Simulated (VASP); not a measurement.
# Si16C16F (a cell with a defect) in VASP: a series of runs

Si16C16F (a cell with a defect) is run at these levels: PBE; tasks: single point.

Program: VASP 6.6.1. These are calculated values, not measurements. Logs are shortened: lines on timing, memory, paths and dates and some standing lists are left out, and cuts for length are marked.

**1. The cell of the first run**

The cell holds a defect, 33 atoms: a = 6.188 Å, b = 6.188 Å, c = 10.129 Å, α = 90.00°, β = 90.00°, γ = 120.00°.

**2. Single point, PBE**

Contents of INCAR:

```
  PREC = Accurate
  ENCUT = 520
  EDIFF = 1E-6
  ISMEAR = 0
  SIGMA = 0.01
  LREAL = Auto
  LASPH = T
  NELM = 120
  ALGO = Normal
  ISIF = 2
  LWAVE = F
  LCHARG = F
  GGA = PE
  NBANDS = 90
  NELECT = 136.0
  GGA_COMPAT = F
```

Contents of KPOINTS:

```
Automatic mesh
0
Gamma
  1 1 1
  0.25 0.25 0.25
```

Contents of POSCAR:

```
Si16C16F
1.0
    6.1879230256      0.0000000581      0.0000000000
   -3.0939615631      5.3588985078      0.0000000000
    0.0000000000      0.0000000000     10.1287833594
Si C F
16 16 1
Direct
    0.3323664424      0.1672321023      0.9381979875
    0.1650346192      0.3348572464      0.4375912508
   -0.0002127186     -0.0014653674      0.6875018118
   -0.0031162512     -0.0017979875      0.1886331236
    0.3327093549      0.6631079485      0.9376250485
    0.1651992634      0.8348030199      0.4364354093
   -0.0005198275      0.4993826080      0.6871293737
   -0.0032306744      0.5017232127      0.1886388894
    0.8359497681      0.1666360816      0.9376268830
    0.6646617852      0.3348660718      0.4365169987
    0.4999234511     -0.0004760658      0.6797547000
    0.4979743410      0.0007103856      0.1858117635
    0.8338830434      0.6653985435      0.9424407036
    0.6650636778      0.8350345938      0.4365330521
    0.5006056471      0.4996720472      0.6875003263
    0.5007439444      0.5022921988      0.1885250298
    0.3400163459      0.1594931162      0.7449899122
    0.1639318902      0.3350298237      0.2509253951
   -0.0011005552     -0.0001814851      0.5001717363
   -0.0059456430     -0.0112564124      0.0070321184
    0.3409504305      0.6777373396      0.7441142390
    0.1646276150      0.8351282475      0.2516089219
   -0.0013527753      0.5012618524      0.4998435568
   -0.0052423504      0.5041394125      0.0063845592
    0.8213680119      0.1581233817      0.7441803128
    0.6631639537      0.3342699743      0.2515331997
    0.4992902254      0.0010858222      0.4955589479
    0.4994118367     -0.0004434172      0.0009940637
    0.8343650319      0.6649740848      0.7515530259
    0.6637890495      0.8357832405      0.2514975961
    0.5000610973      0.5015489219      0.5002289856
    0.5111153323      0.5054863748      0.0071379579
    0.1676810830      0.3322577935      0.8707985529
```

Potentials or basis: VASP PAW PBE potentials, release 64 (Si, C, F).

Launch:

```sh
$ cat potpaw_PBE.64/Si/POTCAR potpaw_PBE.64/C/POTCAR potpaw_PBE.64/F/POTCAR > POTCAR
$ mpirun -np 1 vasp_std > vasp.out
```

OUTCAR:

```text
PREC = Accurate
   ENCUT = 520
   EDIFF = 1E-6
   ISMEAR = 0
   LREAL = Auto
   LASPH = T
   NELM = 120
   ISIF = 2
   GGA = PE
   NELECT = 136.0

 ion  position               nearest neighbor table
   1  0.332  0.167  0.938-  33 1.89  28 1.90  20 1.94  32 1.94  17 1.96   5 3.07   9 3.07  12 3.08
                            13 3.09  13 3.10  15 3.10   3 3.10  16 3.11   4 3.11   9 3.12   5 3.12
   2  0.165  0.335  0.438-  18 1.89  23 1.89  19 1.90  31 1.90   7 3.09  10 3.09   6 3.09  14 3.09
                            14 3.09   6 3.09   8 3.10  10 3.10  16 3.10   4 3.10  15 3.11   3 3.11
   3  1.000  0.999  0.688-  19 1.90  25 1.90  29 1.90  17 1.91   7 3.09  15 3.09  11 3.09   6 3.09
                             9 3.10  11 3.10  15 3.10   7 3.10   1 3.10   2 3.11  14 3.11  13 3.14
   4  0.997  0.998  0.189-  20 1.84  22 1.88  30 1.90  18 1.91  13 3.07  16 3.07   8 3.07   6 3.08
                            14 3.08  12 3.09   9 3.10  12 3.10   2 3.10   1 3.11   8 3.12  16 3.12
   5  0.333  0.663  0.938-  33 1.90  28 1.91  32 1.93  24 1.94  21 1.96   1 3.07   9 3.07  16 3.09
                            15 3.09  13 3.09  13 3.09  12 3.10   7 3.10   9 3.11   8 3.12   1 3.12
   6  0.165  0.835  0.436-  22 1.87  27 1.89  19 1.89  23 1.90  11 3.05   4 3.08   8 3.08  14 3.09
                            10 3.09   2 3.09   2 3.09   3 3.09  10 3.10  14 3.10  12 3.10   7 3.11
   7  0.999  0.499  0.687-  29 1.89  23 1.90  25 1.92  21 1.92   2 3.09   3 3.09  15 3.09  11 3.09
                            11 3.10  15 3.10   3 3.10   9 3.10   5 3.10  10 3.11   6 3.11  13 3.14
   8  0.997  0.502  0.189-  24 1.85  18 1.90  22 1.90  26 1.90  13 3.05  16 3.07   4 3.07  10 3.08
                             6 3.08  12 3.09  12 3.09   2 3.10   9 3.11   5 3.12   4 3.12  16 3.12
   9  0.836  0.167  0.938-  33 1.90  28 1.91  20 1.93  24 1.94  25 1.96   1 3.07   5 3.07  13 3.09
                             4 3.10   3 3.10  13 3.10  12 3.10   7 3.10   8 3.11   5 3.11   1 3.12
  10  0.665  0.335  0.437-  26 1.87  27 1.89  31 1.89  23 1.90  11 3.05  16 3.08   8 3.08   2 3.09
                             6 3.09  15 3.09  14 3.09  14 3.09   6 3.10   2 3.10  12 3.11   7 3.11
  11  0.500  1.000  0.680-  17 1.84  25 1.84  21 1.84  27 1.87  14 3.03   6 3.05  10 3.05   3 3.09
                             7 3.09  15 3.09  15 3.10   7 3.10   3 3.10
  12  0.498  0.001  0.186-  28 1.87  30 1.89  22 1.91  26 1.91   1 3.08  16 3.09   4 3.09   8 3.09
                             8 3.09   4 3.10  16 3.10   5 3.10   9 3.10   6 3.10  14 3.10  10 3.11
  13  0.834  0.665  0.942-  24 1.84  32 1.85  20 1.85  29 1.93   8 3.05   4 3.07  16 3.07   9 3.09
                             1 3.09   5 3.09   5 3.09   1 3.10   9 3.10   7 3.14   3 3.14  15 3.14
  14  0.665  0.835  0.437-  30 1.87  27 1.88  31 1.90  19 1.90  11 3.03   4 3.08  16 3.08   6 3.09
                             2 3.09  10 3.09  10 3.09   2 3.09   6 3.10  12 3.10   3 3.11  15 3.11
  15  0.501  0.500  0.688-  31 1.90  21 1.90  29 1.90  17 1.91   7 3.09   3 3.09  10 3.09   5 3.09
                            11 3.09  11 3.10   3 3.10   7 3.10   1 3.10   2 3.11  14 3.11  13 3.14
  16  0.501  0.502  0.189-  32 1.84  26 1.88  30 1.90  18 1.91  13 3.07   4 3.07   8 3.07  10 3.08
                            14 3.08   5 3.09  12 3.09  12 3.10   2 3.10   1 3.11   8 3.12   4 3.12
  17  0.340  0.159  0.745-  11 1.84  15 1.91   3 1.91   1 1.96
  18  0.164  0.335  0.251-   2 1.89   8 1.90   4 1.91  16 1.91
  19  0.999  1.000  0.500-   6 1.89   3 1.90  14 1.90   2 1.90
[... 217 lines left out ...]
  Thomas-Fermi vector in A             =   2.346667
   LORBIT       =      0    0 simple, 1 ext, 2 COOP (PROOUT), +10 PAW based schemes
   GGA     = PE    functional components
   LHFCALC =     F    Hartree Fock is set to
   AEXX    =    0.0000 exact exchange contribution
   IVDW    =     0    specifies the selected vdW correction
   LEPSILON=     F    determine dielectric tensor
   LRPA    =     F    only Hartree local field effects (RPA)
 non-spin polarized calculation
 Gauss-broadening in eV      SIGMA  =   0.01
  energy-cutoff  :      520.00
  volume of cell :      335.88
 maximum number of plane-waves:      9024
 NGX is ok and might be reduce to    48
   NGX = 23   NGY = 23   NGZ = 37

 number of electron     135.9999996 magnetization

 Free energy of the ion-electron system (eV)
  ---------------------------------------------------
  ext. energy  EPLUGINS =         0.00000000
  ---------------------------------------------------
  free energy    TOTEN  =      -238.31545872 eV

  energy without entropy =     -238.31545872  energy(sigma->0) =     -238.31545872

 E-fermi :   7.7266     XC(G=0): -11.4559

 val. band max:        7.6618300637   @ k =  -0.2500   0.5000   0.2500
 cond. band min:      11.6822122614   @ k =  -0.2500   0.5000   0.2500
 fundamental gap:      4.0203821977
 Fermi energy:         7.7265689392

 k-point     1 :       0.2500    0.2500    0.2500
  band No.  band energies     occupation
      1     -17.2008      2.00000
      2      -6.4288      2.00000
      3      -5.7791      2.00000
      4      -5.4993      2.00000
      5      -5.3563      2.00000
      6      -4.9258      2.00000
[... 487 lines left out ...]
     79      13.7266      0.00000
     80      13.8680      0.00000
 [bands above 80 left out]

------------------------ aborting loop because EDIFF is reached ----------------------------------------

  FORCE on cell =-STRESS in cart. coord.  units (eV):
  Direction    XX          YY          ZZ          XY          YZ          ZX
  --------------------------------------------------------------------------------------
  -------------------------------------------------------------------------------------
  Total       17.3341834     16.0245871     31.2338879     -1.1939757      0.0121643     -0.1449852
  in kB       82.6868126     76.4398297    148.9906141     -5.6954542      0.0580258     -0.6916027
  external PRESSURE =     102.7057521 kB  Pullay stress =       0.0000000 kB

 VOLUME and BASIS-vectors are now :
 -----------------------------------------------------------------------------
  energy-cutoff  :      520.00
  volume of cell :      335.88
      direct lattice vectors                 reciprocal lattice vectors
     6.187923026  0.000000058  0.000000000     0.161605112  0.093302757  0.000000000
    -3.093961563  5.358898508  0.000000000    -0.000000002  0.186605511  0.000000000
     0.000000000  0.000000000 10.128783359     0.000000000  0.000000000  0.098728541

 POSITION                                       TOTAL-FORCE (eV/Angst)
 -----------------------------------------------------------------------------------
      1.53925      0.89618      9.50280        -0.049630      0.015076     -0.007456
     -0.01481      1.79447      4.43227         0.109243     -0.072315     -0.007830
      3.09718      5.35105      6.96356         0.082803     -0.055967     -0.017007
      3.08024      5.34926      1.91062        -0.095005      0.065153      0.002354
      0.00715      3.55353      9.49700        -0.071313      0.073780      0.011995
     -1.56061      4.47362      4.42056         0.101697     -0.046589      0.010883
[... 25 lines left out ...]
      1.59879      2.70885      0.07230        -0.009444     -0.054533     -0.076525
      0.00960      1.78054      8.82013        -0.079645      0.027508     -0.015943
 -----------------------------------------------------------------------------------
    total drift:                                0.031836     -0.003781     -0.007943

  FREE ENERGIE OF THE ION-ELECTRON SYSTEM (eV)
  ---------------------------------------------------
  free  energy   TOTEN  =      -238.3154587210 eV

  energy  without entropy=     -238.3154587210  energy(sigma->0) =     -238.31545872
```

OSZICAR:

```text
N       E                     dE             d eps       ncg     rms          rms(c)
DAV:   1     0.462284200354E+03    0.46228E+03   -0.63933E+04  1080   0.138E+03
DAV:   2    -0.223059027688E+03   -0.68534E+03   -0.65899E+03  1340   0.244E+02
DAV:   3    -0.266364955455E+03   -0.43306E+02   -0.43005E+02  1304   0.609E+01
DAV:   4    -0.267222817521E+03   -0.85786E+00   -0.85528E+00  1368   0.932E+00
DAV:   5    -0.267241705255E+03   -0.18888E-01   -0.18870E-01  1336   0.134E+00    0.350E+01
DAV:   6    -0.239009512866E+03    0.28232E+02   -0.93548E+01  1248   0.231E+01    0.155E+01
DAV:   7    -0.238448499140E+03    0.56101E+00   -0.76711E+00  1384   0.701E+00    0.679E+00
DAV:   8    -0.238324078245E+03    0.12442E+00   -0.52691E-01  1248   0.206E+00    0.216E+00
DAV:   9    -0.238314209769E+03    0.98685E-02   -0.78475E-02  1344   0.943E-01    0.372E-01
DAV:  10    -0.238314727597E+03   -0.51783E-03   -0.13014E-02  1264   0.518E-01    0.214E-01
DAV:  11    -0.238315409060E+03   -0.68146E-03   -0.31328E-03  1264   0.184E-01    0.135E-01
DAV:  12    -0.238315395554E+03    0.13506E-04   -0.10564E-03  1440   0.189E-01    0.564E-02
DAV:  13    -0.238315471923E+03   -0.76370E-04   -0.51766E-04  1224   0.767E-02    0.354E-02
DAV:  14    -0.238315453759E+03    0.18164E-04   -0.86034E-05  1344   0.524E-02    0.996E-03
DAV:  15    -0.238315456708E+03   -0.29486E-05   -0.31745E-05  1224   0.191E-02    0.470E-03
DAV:  16    -0.238315458389E+03   -0.16815E-05   -0.18079E-06   768   0.593E-03    0.201E-03
DAV:  17    -0.238315458721E+03   -0.33176E-06   -0.29305E-07   720   0.207E-03
   1 F= -.23831546E+03 E0= -.23831546E+03  d E =-.795167E-21
```

stdout:

```text
POSCAR found type information on POSCAR SiC F
 POSCAR found :  3 types and      33 ions
 scaLAPACK will be used
 LDA part: xc-table for (Slater+PW92), standard interpolation
 POSCAR, INCAR and KPOINTS ok, starting setup
 FFT: planning ... GRIDC
 FFT: planning ... GRID_SOFT
 FFT: planning ... GRID
 WAVECAR not read
 entering main loop
 the old and the new charge density differ
 old charge density:   135.00000 new  136.00000
    0.350E+01
```

Wall time 5.7 min (1 thread of Intel Xeon 8481C, shared host); peak memory 0.48 GiB.

Results:

```yaml
Free_energy: -238.3155 eV
Largest_force: 0.224 eV/Å
```

Forces on the atoms (eV/Å):
```
Si  -0.050  0.015 -0.007
Si   0.109 -0.072 -0.008
Si   0.083 -0.056 -0.017
Si  -0.095  0.065  0.002
Si  -0.071  0.074  0.012
Si   0.102 -0.047  0.011
Si   0.129 -0.047  0.026
Si  -0.097  0.058 -0.061
Si  -0.087  0.001  0.018
Si   0.121 -0.060 -0.022
Si   0.069 -0.063 -0.003
Si  -0.078  0.064 -0.005
Si  -0.085  0.084 -0.003
Si   0.116 -0.055 -0.012
Si   0.116 -0.035 -0.015
Si  -0.104  0.073  0.043
C   -0.063  0.031 -0.075
C    0.172 -0.091  0.002
C   -0.087  0.044 -0.005
C    0.054 -0.023 -0.046
C   -0.214  0.053  0.040
C    0.153 -0.081 -0.027
C   -0.094  0.028  0.035
C    0.037  0.001  0.105
C   -0.108  0.171  0.043
C    0.195 -0.088  0.006
C   -0.111  0.031  0.024
C    0.073 -0.031  0.013
C   -0.167  0.083 -0.003
C    0.148 -0.117  0.036
C   -0.076  0.015 -0.014
C   -0.009 -0.055 -0.077
F   -0.080  0.028 -0.016
```

Caveat: the k points lie up to 0.59 Å⁻¹ apart; the cell carries a net charge on a neutralising background, which shifts energy and pressure; the cell is charged against a uniform background, so pressure and absolute levels hang on convention.

**3. Single point, PBE**

Contents of INCAR:

```
SYSTEM = Si16C16F
ALGO     = Normal         ! electronic algorithm
EDIFF    = 1E-6           ! SCF threshold, eV
ENCUT    = 520            ! plane-wave cutoff, eV
GGA      = PE             ! functional
GGA_COMPAT= .FALSE.      
ISIF     = 2              ! what is computed and relaxed
ISMEAR   = -1             ! smearing method
LASPH    = .TRUE.         ! aspherical terms in the spheres
LCHARG   = .TRUE.         ! write CHGCAR
LELF     = .TRUE.         ! ELF
LREAL    = Auto         
LVHAR    = .TRUE.       
LWAVE    = .FALSE.        ! write WAVECAR
NBANDS   = 90             ! bands
NELECT   = 136.0        
NELM     = 120            ! most SCF steps
PREC     = Accurate       ! precision mode
SIGMA    = 0.01           ! smearing width, eV
```

Contents of KPOINTS:

```
k-points
0
G
  1 1 1
  0 0 0
```

POSCAR is that of step 2.

Potentials or basis: VASP PAW PBE potentials, release 64 (Si, C, F).

Launch:

```sh
$ cat potpaw_PBE.64/Si/POTCAR potpaw_PBE.64/C/POTCAR potpaw_PBE.64/F/POTCAR > POTCAR
$ mpirun -np 1 vasp_gam > vasp.out
```

It took 89 s on 1 thread of Intel Xeon 8481C, shared host; peak memory 0.4 GiB.

It converged, with:

```
Free energy   : -212.9112 eV
Largest force : 0.629 eV/Å
```

Forces on the atoms (eV/Å):
```
Si  -0.011 -0.014  0.207
Si   0.111 -0.072  0.373
Si   0.076 -0.091  0.422
Si  -0.101 -0.055  0.372
Si  -0.095  0.109  0.244
Si   0.202  0.013  0.360
Si   0.103 -0.027  0.459
Si  -0.199  0.122  0.315
Si  -0.120  0.002  0.252
Si   0.124 -0.181  0.328
Si   0.097 -0.077  0.506
Si  -0.075  0.066  0.520
Si  -0.085  0.080  0.517
Si   0.015  0.003  0.350
Si   0.141 -0.011  0.425
Si   0.008  0.130  0.411
C   -0.333  0.190 -0.499
C    0.172 -0.092 -0.448
C   -0.077  0.053 -0.299
C    0.067 -0.020 -0.452
C   -0.227 -0.242 -0.413
C    0.119 -0.121 -0.416
C   -0.084  0.023 -0.267
C    0.033  0.001 -0.338
C    0.133  0.321 -0.404
C    0.189 -0.044 -0.392
C   -0.117  0.041 -0.467
C    0.055 -0.026 -0.272
C   -0.159  0.078 -0.106
C    0.189 -0.130 -0.365
C   -0.085  0.008 -0.307
C    0.000 -0.060 -0.478
F   -0.068  0.025 -0.136
```

Levels at points of the mesh, in eV from the Fermi level:
| k point | band 66 | band 67 | band 68 | band 69 | band 70 | band 71 |
| --- | --- | --- | --- | --- | --- | --- |
| (0.00, 0.00, 0.00) | -0.50 | -0.36 | -0.32 | 1.43 | 1.47 | 1.51 |

Caveat: the k points lie up to 1.17 Å⁻¹ apart, too coarse for converged energies, forces and pressures; the cell carries a net charge on a neutralising background, which shifts energy and pressure; the cell is charged against a uniform background, so pressure and absolute levels hang on convention.
